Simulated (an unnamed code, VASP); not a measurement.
# Cross-check of Te2Mo between VASP and the unnamed code

One calculation is typed for both programs; each brings its own data sets and cutoff. How far apart do they land?

Method: plane waves, with VASP 6.6.1 beside it; single point at PBEsol, single point at LDA and single point at PBE, in the unnamed code.

### 1. The starting structure

The cell holds 3 atoms: 2 Te and 1 Mo. Its edges and angles: a = 3.560 Å, b = 3.560 Å, c = 18.579 Å, α = 90.0°, β = 90.0°, γ = 120.0°. It derives from Te2Mo. As first built, before any earlier steps moved the atoms: kind sheets cut from a layered crystal; sheets 1. Vacuum lies along c.

### 2. VASP: single point, PBEsol

With cell and atoms fixed, the geometry can't cause a difference; cores, projectors, grids and the points listed under the comparison can.

Lines of VASP's logs that name or quote its potential files are left out.

INCAR reads:

```
SYSTEM = Te2Mo
PREC = Normal
ENCUT = 350
EDIFF = 1E-06
NELM = 120
ISMEAR = 0
SIGMA = 0.02
LREAL = .FALSE.
ALGO = Normal
GGA = PS
NBANDS = 15
LASPH = .TRUE.
LORBIT = 11
LWAVE = .FALSE.
LCHARG = .FALSE.
KPAR = 4
IDIPOL = 3
LDIPOL = .TRUE.
DIPOL = 0.5 0.5 0.5
LVHAR = .TRUE.
LVACPOTAV = .TRUE.
```

POSCAR reads:

```
Te2Mo
1.0
    3.5603917380      0.0000000000      0.0000000000
   -1.7801958690      3.0833896920      0.0000000000
    0.0000000000      0.0000000000     18.5794796398
Te Mo
2 1
Direct
    0.3333333330      0.6666666670      0.5963288450
    0.3333333330      0.6666666670      0.4036711550
    0.6666666670      0.3333333330      0.5000483150
```

KPOINTS reads:

```
Automatic mesh
0
Gamma
9 9 1
0 0 0
```

Potentials, in the order of the species: Te and Mo (PBE family, release 64).

Launch:

```console
mpirun -np 4 vasp_std
```

Numbers of over 12 decimals in the logs are rounded to 6 here.

The program printed:

```text
[banner, memory and clock lines left out]
running    4 mpi-ranks, on    1 nodes
 distrk:  each k-point on    1 cores,    4 groups
 distr:  one band on    1 cores,    1 groups

 POSCAR found type information on POSCAR TeMo
 POSCAR found :  2 types and       3 ions
|                                                                             |
|               ----> ADVICE to this user running VASP <----                  |
|                                                                             |
|     You enforced a specific xc type in the INCAR file but a different       |
|     [... a line on the potential file left out ...]
|     I HOPE YOU KNOW WHAT YOU ARE DOING!                                     |
|                                                                             |

 LDA part: xc-table for (Slater+PW92), standard interpolation
 POSCAR, INCAR and KPOINTS ok, starting setup
 FFT: planning ... GRIDC
 FFT: planning ... GRID_SOFT
 FFT: planning ... GRID
 WAVECAR not read
 entering main loop
       N       E                     dE             d eps       ncg     rms          rms(c)
DAV:   1     0.923372225286E+02    0.92337E+02   -0.47624E+03   360   0.637E+02
DAV:   2    -0.117295458102E+02   -0.10407E+03   -0.98077E+02   512   0.141E+02
DAV:   3    -0.201912943217E+02   -0.84617E+01   -0.83544E+01   493   0.475E+01
DAV:   4    -0.204140822318E+02   -0.22279E+00   -0.22259E+00   480   0.938E+00
DAV:   5    -0.204181983041E+02   -0.41161E-02   -0.41160E-02   565   0.122E+00    0.159E+01
DAV:   6    -0.199255312770E+02    0.49267E+00   -0.27110E+00   402   0.996E+00    0.645E+00
DAV:   7    -0.198943125581E+02    0.31219E-01   -0.26203E+00   423   0.111E+01    0.521E+00
DAV:   8    -0.196049853490E+02    0.28933E+00   -0.46399E-01   409   0.501E+00    0.133E+00
DAV:   9    -0.196020273811E+02    0.29580E-02   -0.11442E-01   458   0.198E+00    0.605E-01
DAV:  10    -0.195988780636E+02    0.31493E-02   -0.86719E-03   458   0.707E-01    0.186E-01
DAV:  11    -0.195988091780E+02    0.68886E-04   -0.10074E-03   479   0.194E-01    0.206E-01
DAV:  12    -0.195988171616E+02   -0.79836E-05   -0.45923E-04   416   0.133E-01    0.470E-02
DAV:  13    -0.195988405052E+02   -0.23344E-04   -0.37013E-04   444   0.947E-02    0.548E-02
DAV:  14    -0.195989133838E+02   -0.72879E-04   -0.32153E-05   402   0.375E-02    0.190E-02
DAV:  15    -0.195989628963E+02   -0.49512E-04   -0.23932E-05   423   0.278E-02    0.231E-02
DAV:  16    -0.195989871470E+02   -0.24251E-04   -0.61827E-06   374   0.132E-02    0.722E-03
DAV:  17    -0.195990039414E+02   -0.16794E-04   -0.43767E-06   414   0.779E-03    0.534E-03
DAV:  18    -0.195990263324E+02   -0.22391E-04   -0.89852E-07   387   0.459E-03    0.278E-03
DAV:  19    -0.195990443015E+02   -0.17969E-04   -0.19893E-06   382   0.455E-03    0.446E-03
DAV:  20    -0.195990562778E+02   -0.11976E-04   -0.62236E-07   316   0.416E-03    0.143E-03
DAV:  21    -0.195990661183E+02   -0.98404E-05   -0.63418E-07   352   0.260E-03    0.560E-04
DAV:  22    -0.195990677590E+02   -0.16407E-05   -0.87502E-08   285   0.128E-03    0.489E-04
DAV:  23    -0.195990683155E+02   -0.55650E-06   -0.30672E-08   306   0.542E-04
|                                                                             |
|           W    W    AA    RRRRR   N    N  II  N    N   GGGG   !!!           |
|           W    W   A  A   R    R  NN   N  II  NN   N  G    G  !!!           |
|           W    W  A    A  R    R  N N  N  II  N N  N  G       !!!           |
|           W WW W  AAAAAA  RRRRR   N  N N  II  N  N N  G  GGG   !            |
|           WW  WW  A    A  R   R   N   NN  II  N   NN  G    G                |
|           W    W  A    A  R    R  N    N  II  N    N   GGGG   !!!           |
|                                                                             |
|     Did not find any points to average over, which means that no vacuum     |
|     field-free region was found. Please increase the size of  your cell     |
|     in the dimension of the dipole correction to obtain accurate            |
|     workfunction values.                                                    |
|                                                                             |

   1 F= -.19599068E+02 E0= -.19599068E+02  d E =-.456645E-18
```

Hardware: 4 MPI ranks of Intel Xeon 6975P-C (Granite Rapids), shared host.

From OUTCAR (step 2):

```text
ion  position               nearest neighbor table
   1  0.333  0.667  0.596-   3 2.72   3 2.72   3 2.72   2 3.58
   2  0.333  0.667  0.404-   3 2.73   3 2.73   3 2.73   1 3.58
   3  0.667  0.333  0.500-   1 2.72   1 2.72   1 2.72   2 2.73   2 2.73   2 2.73

  LATTYP: Found a hexagonal cell.
 ALAT       =     3.5603917380
 C/A-ratio  =     5.2183807308

 Subroutine GETGRP returns: Found  6 space group operations
 (whereof  6 operations were pure point group operations)

The static configuration has the point symmetry C_3v.

 Found     12 irreducible k-points:

   k-points           NKPTS =     12   k-points in BZ     NKDIM =     12   number of bands    NBANDS=     15

   dimension x,y,z NGX =    16 NGY =   16 NGZ =   90
   dimension x,y,z NGXF=    32 NGYF=   32 NGZF=  180

   ENCUT  =  350.0 eV  25.72 Ry    5.07 a.u.   5.43  5.43 28.34*2*pi/ulx,y,z

   NELECT =      18.0000    total number of electrons

 k-points in reciprocal lattice and weights: Automatic mesh
   0.00000000  0.00000000  0.00000000       0.012
   0.11111111  0.00000000  0.00000000       0.074
   0.22222222  0.00000000  0.00000000       0.074
   0.33333333  0.00000000  0.00000000       0.074
   0.44444444  0.00000000  0.00000000       0.074
   0.11111111  0.11111111  0.00000000       0.074
   0.22222222  0.11111111  0.00000000       0.148
   0.33333333  0.11111111  0.00000000       0.148
   0.44444444  0.11111111  0.00000000       0.074
   0.22222222  0.22222222  0.00000000       0.074
   0.33333333  0.22222222  0.00000000       0.148
   0.33333333  0.33333333  0.00000000       0.025

 dipolmoment           0.000000      0.000000      0.000149 electrons x Angstroem

 average (electrostatic) potential at core
       1 -94.5399       2 -94.5414       3 -43.6881

 E-fermi :  -0.6115

 k-point     1 :       0.0000    0.0000    0.0000
  band No.  band energies     occupation
    ...
      5      -2.4233      2.00000
      6      -2.3332      2.00000
      7      -1.6294      2.00000
      8      -1.6294      2.00000
      9      -1.1155      2.00000
     10       2.3727      0.00000
     11       2.3727      0.00000
     12       2.6506      0.00000
     13       2.6506      0.00000
     14       3.6036      0.00000
    ...

 k-point     2 :       0.1111    0.0000    0.0000
  band No.  band energies     occupation
    ...
      5      -2.6841      2.00000
      6      -2.2866      2.00000
      7      -1.8427      2.00000
      8      -1.4620      2.00000
      9      -1.1465      2.00000
     10       1.7693      0.00000
     11       1.8173      0.00000
     12       2.3050      0.00000
     13       2.5099      0.00000
     14       3.8624      0.00000
    ...

 k-point     3 :       0.2222    0.0000    0.0000
  band No.  band energies     occupation
    ...
      5      -3.3816      2.00000
      6      -2.3043      2.00000
      7      -1.9170      2.00000
      8      -1.6718      2.00000
      9      -1.3783      2.00000
     10       0.9249      0.00000
     11       1.4395      0.00000
     12       1.6169      0.00000
     13       2.7550      0.00000
     14       4.3668      0.00000
    ...

  Total       -1.7894226     -1.7894226     -0.8043629      0.0000000      0.0000000     -0.0000000
  in kB      -14.0560650    -14.0560650     -6.3183379      0.0000000      0.0000000     -0.0000000
  external PRESSURE =     -11.4768226 kB  Pullay stress =       0.0000000 kB

  energy-cutoff  :      350.00
  volume of cell :      203.97
      direct lattice vectors                 reciprocal lattice vectors
     3.560391738  0.000000000  0.000000000     0.280867970  0.162159198  0.000000000
    -1.780195869  3.083389692  0.000000000     0.000000000  0.324318396  0.000000000
     0.000000000  0.000000000 18.579479640     0.000000000  0.000000000  0.053822821

 POSITION                                       TOTAL-FORCE (eV/Angst)
 -----------------------------------------------------------------------------------
     -0.00000      2.05559     11.07948        -0.000000     -0.000000     -0.200815
     -0.00000      2.05559      7.50000         0.000000      0.000000      0.219810
      1.78020      1.02780      9.29064        -0.000000     -0.000000     -0.018994
 -----------------------------------------------------------------------------------
    total drift:                                0.000001     -0.000000      0.000017

  FREE ENERGIE OF THE ION-ELECTRON SYSTEM (eV)
  ---------------------------------------------------
  free  energy   TOTEN  =       -19.5990683155 eV

  energy  without entropy=      -19.5990683155  energy(sigma->0) =      -19.59906832

 vacuum level on the upper side and lower side of the slab         4.271         4.269

 total charge
# of ion       s       p       d       tot
------------------------------------------
    1        1.384   1.971   0.059   3.414
    2        1.384   1.971   0.059   3.413
    3        0.356   0.432   4.359   5.147
--------------------------------------------------
tot          3.124   4.374   4.476  11.974

[... 3 further parts left out ...]
```

This run has no spin polarisation, although Mo can carry a moment. The data set Mo keeps the semicore shell frozen, which is cheaper and a little less accurate.

### 3. The unnamed code: single point, PBEsol

The unnamed code runs on its default PAW (the set named soft_2) files.

The same cell, functional, mesh and smearing now go to the unnamed code, which takes its cutoff from its data sets.

input.yaml reads:

```yaml
crystal:
  lattice:
    - [3.560391738, 0.0, 0.0]
    - [-1.780195869, 3.083389692, 0.0]
    - [0.0, 0.0, 18.5794796398]
  atoms:
    - { symbol: Te, position: [0.333333333, 0.666666667, 0.596328845] }
    - { symbol: Te, position: [0.333333333, 0.666666667, 0.403671155] }
    - { symbol: Mo, position: [0.666666667, 0.333333333, 0.500048315] }
hamiltonian:
  xc: pbesol
  pseudopotentials: { kind: paw }
kpoints:
  mp_grid: { grid: [9, 9, 1] }
scf:
  occupations: { method: gaussian, width: 0.02 }
  n_extra_bands: 4
efield:
  axis: 3
  dipole_correction: true
  ramp_width: 0.04
output:
  forces: true
  eigenvalues: true
  write_density: true
  write_potential: true
  elf: true
  volumetric_format: npy
```

Launch:

```console
dft run input.yaml --threads 2 --pin off --max-ram 4608MiB --backend cpu --events-out ev --progress --plain --runs-dir out
```

The program printed:

```text
scf.n_extra_bands = 4 over 23 filled bands (N_el = 46.0): the run solves 27 bands
Engine: dft, aarch64-unknown-linux-gnu
Pseudopotentials: kind: paw
Pseudopotential: Te, paw, valence charge 16, recommended cutoff 420 eV (normal), Te.paw
Pseudopotential: Mo, paw, valence charge 14, recommended cutoff 420 eV (normal), Mo.paw
Functional definition: PBEsol
  exchange = pbesol_x
  correlation = pbesol_c
Crystal: 3 atoms, lattice volume = 203.967 Å³
Basis set: ecut = 420 eV, 3945 PW (Γ), exchange–correlation on 48×48×250 points (8 copies of the dense FFT grid, shifted against one another)
Bands: 27, of which v1, the nominal top of the filled ones, is band 23 counted from 1 (22 counted from 0)
Symmetry: 6 space group operations
Space group: P3m1 (ITA 156), of the structure as read, at distance tolerance 5.9e-5 Å
k-points: 12 of 81 (time reversal used)
Non-local potential: Te, projectors of the file, l = 0: 2, l = 1: 2, l = 2: 2, l = 3: 2
Non-local potential: Mo, projectors of the file, l = 0: 3, l = 1: 2, l = 2: 2, l = 3: 1
PAW form: soft (Blöchl's): semilocal exchange-correlation on the pseudo side does not see the compensation charge
PAW frozen core: Te, regenerated for the run's functional, and the local potential with it (the file was generated under x = pbe(κ = 0.804, μ = 0.219515), c = pbe(β = 0.066725))
PAW frozen core: Mo, regenerated for the run's functional, and the local potential with it (the file was generated under x = pbe(κ = 0.804, μ = 0.219515), c = pbe(β = 0.066725))
PAW one-centre angular grid: Te, 590 points (default); XC on 64 Gauss nodes
PAW one-centre angular grid: Mo, 590 points (default); XC on 64 Gauss nodes
Initial density: superposition of atomic densities (neutral atoms: chi_scale 0, normalization atom), corrected by the library's trained network
Initial wavefunctions: pseudopotential atomic-orbital guess
Functional: x = pbesol(κ = 0.804, μ = 0.123457), c = pbesol(β = 0.046)
SCF iter   1: F=—  HF=-18701.242559 eV  |F-HF|=—  |Δ(HF+E_count)|=         —  Δρ=3.37e-3  dr2=1.19e-2  ethr=1.77e-3  p=-0.000 e·Å  D=-2.41e-5 V/Å  ΔV_dip=0.00 eV  dr2_dipole=2.39e-7  V_vac-E_F(+/−)=4.56/4.56 eV  ⟨swp⟩=10.2  Hψ=1673  notcnv=0
efield: sawtooth ramp at fractional position 0.9800 (placed from the atoms, in the widest stretch of the axis that holds none; the zero of the levels goes with the place), width 0.0400; the density the first Hamiltonian is built on has a dipole p = -0.000 e·Å; the dipole correction subtracts the counter field D = -2.41e-5 V/Å, which shifts the + side's vacuum level by +0.00 eV against the − side's; the planar-averaged density in the ramp window peaks in size at 5.3e-5 e/Å³
preconditioner: auto → Resta (q_TF=auto, 2.129 Å⁻¹)  ε∞=3.7  [insulator: Δε(μ)=1.068 eV  Ē_g=6.691 eV  σ=0.020 eV  W_gap=1.00  n_scr=30 (ndim 8)  ℏωp=11.0 eV  f_vac=0.605  D(μ)=0.00/eV (n_scr^D=0)  ε∞_Penn≈3.7  vacuum switching on, ρ_ref=3.2e-3 e/Å³]
SCF iter   2: F=—  HF=-18701.245003 eV  |F-HF|=—  |Δ(HF+E_count)|=   2.44e-3  Δρ=1.82e-3  dr2=6.74e-3  ethr=2.58e-5  p=-0.000 e·Å  D=-1.19e-4 V/Å  ΔV_dip=0.00 eV  dr2_dipole=4.25e-8  V_vac-E_F(+/−)=4.58/4.58 eV  ⟨swp⟩=3.2  Hψ=714  notcnv=0
SCF iter   3: F=—  HF=-18701.246784 eV  |F-HF|=—  |Δ(HF+E_count)|=   1.78e-3  Δρ=1.29e-3  dr2=6.72e-3  ethr=1.47e-5  p=-0.000 e·Å  D=-8.09e-5 V/Å  ΔV_dip=0.00 eV  dr2_dipole=6.18e-8  V_vac-E_F(+/−)=4.47/4.47 eV  ⟨swp⟩=2.0  Hψ=453  notcnv=0
SCF iter   4: F=—  HF=-18701.246542 eV  |F-HF|=—  |Δ(HF+E_count)|=   2.42e-4  Δρ=1.92e-4  dr2=8.66e-5  ethr=1.46e-5  p=-0.000 e·Å  D=-1.06e-4 V/Å  ΔV_dip=0.00 eV  dr2_dipole=1.75e-8  V_vac-E_F(+/−)=4.49/4.49 eV  ⟨swp⟩=2.0  Hψ=406  notcnv=0
SCF iter   5: F=—  HF=-18701.246577 eV  |F-HF|=—  |Δ(HF+E_count)|=   3.57e-5  Δρ=5.38e-5  dr2=1.33e-5  ethr=1.88e-7  p=-0.000 e·Å  D=-1.73e-4 V/Å  ΔV_dip=0.00 eV  dr2_dipole=2.54e-7  V_vac-E_F(+/−)=4.47/4.47 eV  ⟨swp⟩=3.2  Hψ=680  notcnv=0
SCF iter   6: F=—  HF=-18701.246581 eV  |F-HF|=—  |Δ(HF+E_count)|=   3.75e-6  Δρ=2.42e-5  dr2=4.76e-6  ethr=2.89e-8  p=-0.000 e·Å  D=-2.93e-5 V/Å  ΔV_dip=0.00 eV  dr2_dipole=1.05e-6  V_vac-E_F(+/−)=4.47/4.47 eV  ⟨swp⟩=2.0  Hψ=406  notcnv=0
SCF iter   7: F=—  HF=-18701.246583 eV  |F-HF|=—  |Δ(HF+E_count)|=   1.87e-6  Δρ=2.08e-5  dr2=9.08e-6  ethr=1.03e-8  p=-0.000 e·Å  D=-2.97e-4 V/Å  ΔV_dip=0.01 eV  dr2_dipole=3.16e-6  V_vac-E_F(+/−)=4.47/4.46 eV  ⟨swp⟩=2.0  Hψ=405  notcnv=0
SCF iter   8: F=—  HF=-18701.246582 eV  |F-HF|=—  |Δ(HF+E_count)|=   6.24e-7  Δρ=9.54e-6  dr2=1.31e-6  ethr=1.03e-8  p=-0.000 e·Å  D=-1.91e-4 V/Å  ΔV_dip=0.00 eV  dr2_dipole=4.28e-7  V_vac-E_F(+/−)=4.47/4.46 eV  ⟨swp⟩=2.0  Hψ=355  notcnv=0
SCF iter   9: F=-18701.246582 eV  HF=-18701.246582 eV  |F-HF|=8.12e-8  |Δ(HF+E_count)|=   2.94e-8  Δρ=2.82e-6  dr2=9.41e-8  ethr=2.17e-10  p=-0.000 e·Å  D=-1.44e-4 V/Å  ΔV_dip=0.00 eV  dr2_dipole=2.94e-8  V_vac-E_F(+/−)=4.46/4.46 eV  ⟨swp⟩=10.7  Hψ=2507  notcnv=0
SCF 1 converged in 9 iterations: F = -18701.246582 eV  dr2 = 9.41e-8
  greatest PAW one-centre occupation: 0.999 electrons in one spin orbital (limit 2), on the Mo atom at site 2 (counted from 0), in its partial waves of l = 0
WARN: The output density's exchange-correlation potential varies sharply where the density is thin. Do not read a vacuum level from v_tot or v_xc, or from such a field of the output density. On a cell that repeats whose density bears no net charge and no dipole along the vacuum's axis use v_es (v_loc + v_h of the components); under efield.dipole_correction with no amplitude use v_es + v_field, which holds any externa [...]
SCF converged after 9 iterations
Free energy (F): -18701.246582 eV
Harris-Foulkes:  -18701.246582 eV  (|F-HF|=8.12e-8)
Internal energy: -18701.246582 eV  (E = F + TS)
E sigma→0 (E₀):  -18701.246582 eV
Fermi energy:    1.836184 eV
Dipole field:    D = 0.000084 V/Å  (p = 0.000095 e·Å, saw-weighted, corrected)
Work function:   Φ+ = 4.4620 eV   Φ− = 4.4636 eV
Levels:          The Fermi level and band energies are counted from a zero that moves with the ramp; work functions are not
--- Per-component energies (eV) ---
  E_band       = -1073.067065
  E_kinetic    = 803.704737
  E_local      = -30065.168928  (includes V_loc(G=0)·N_el)
  E_nonlocal   = -469.685205
  E_hartree    = 15000.990379
  E_xc         = -429.172985
  E_vxc        = -436.834219  (∫ρ·V_xc dr)
  E_paw        = -12314.269325  (= ΣΔE_a)
  E_vpaw       = -907.053799  (= ΣTr[D̂ρ^β])
  E_aug_tail   = -0.000327  (compensation charges beyond the density's cutoff)
  E_efield     = 0.000000  (sawtooth field / dipole correction)
  E_vefield    = -0.000001  (∫n·V_field dr)
  E_ewald      = 8771.396142
  E_core_change = 0.958930  (= ΣΔE_core)
  E_smearing   = -0.000000  (= −TS)
  E_closure    = -0.000000  (closes the sum)
  Σ components = -18701.246582   (vs F -18701.246582, Δ=0.00e0)
--- Forces (eV/Å), atoms counted from 1 ---
  atom   1  Te     0.00000000    -0.00000000    -0.16276636
  atom   2  Te     0.00000000    -0.00000000     0.18186272
  atom   3  Mo    -0.00000000     0.00000000    -0.01916007
  max |Σ_I F_I| component: 6.37e-5 eV/Å
--- Band table (eV; the first three rows and the last of 12) ---
  k-point 0: bands = [... 19 lower, -0.3066, 0.4148, 0.4148, 0.9295, 4.3732, 4.3732, 4.6667, 4.6667]
  k-point 1: bands = [... 19 lower, -0.2423, 0.1999, 0.5735, 0.8981, 3.7863, 3.8409, 4.3232, 4.5183]
  k-point 2: bands = [... 19 lower, -0.2632, 0.1247, 0.3532, 0.6647, 2.9607, 3.4791, 3.6413, 4.7789]
  k-point 11: bands = [... 19 lower, -1.6004, -1.5607, -0.3473, 1.3121, 2.3603, 3.2625, 3.8460, 5.3729]
```

Elapsed: 3.5 s, on 2 threads of Arm Neoverse V2, shared host; peak memory 0.41 GiB.

### 4. Comparison

Known differences besides the PAW data sets themselves: the data sets hold 46 valence electrons in the unnamed code (default PAW (the set named soft_2) files) and 18 in VASP; the cutoff is 420 eV in the unnamed code and 350 eV in VASP (PREC = Normal); the unnamed code makes its cores anew for this functional, VASP keeps those of its PBE data sets. Total energies have different zeros and are not compared.

The two programs side by side:

| quantity | unnamed code | VASP | difference |
| --- | --- | --- | --- |
| gap on the k mesh (eV) | 1.048 | 1.042 | +0.006 |

Forces (eV/Å; atoms numbered as in POSCAR):

| atom | unnamed code x, y, z | VASP x, y, z |
| --- | --- | --- |
| Te1 | 0.000, 0.000, -0.163 | 0.000, 0.000, -0.201 |
| Te2 | 0.000, 0.000, 0.182 | 0.000, 0.000, 0.220 |
| Mo3 | 0.000, 0.000, -0.019 | 0.000, 0.000, -0.019 |

The forces differ by 18 meV/Å r.m.s., which is 18.0 % of the r.m.s. force of 0.10 eV/Å (both taken over all components).

### 5. Looking for the cause

The difference is large enough to ask for its cause, so further runs change the set-up of one program at a time, as the table lists.

| run | r.m.s. force difference (meV/Å) |
| --- | --- |
| as above | 18 |
| cores kept as stored, as VASP does, whose cores stay as stored | 19 |
| unnamed code's larger PAW set (cutoff 640 eV) | 18 |
| norm-conserving potentials (cutoff 1120 eV) | 20 |

Wall times of the further runs, in the table's order: the unnamed code 3.3 s, the unnamed code 7.4 s and the unnamed code 14 s, on 2 threads of Arm Neoverse V2, shared host.

[end of part 1 of 2]

[Lines on the potential files, build, host, timing and source positions are cut from VASP's logs without a mark.]

[Logs are printed without paths, hosts, clocks, repeated set-up lines and the standing remarks that a program may print on its own settings, such as how far it seeks lower states.]

[Hosts, paths, dates, database ids (printed as entryN), source tags and the programs' standing remarks are cut or masked in the printed files.]
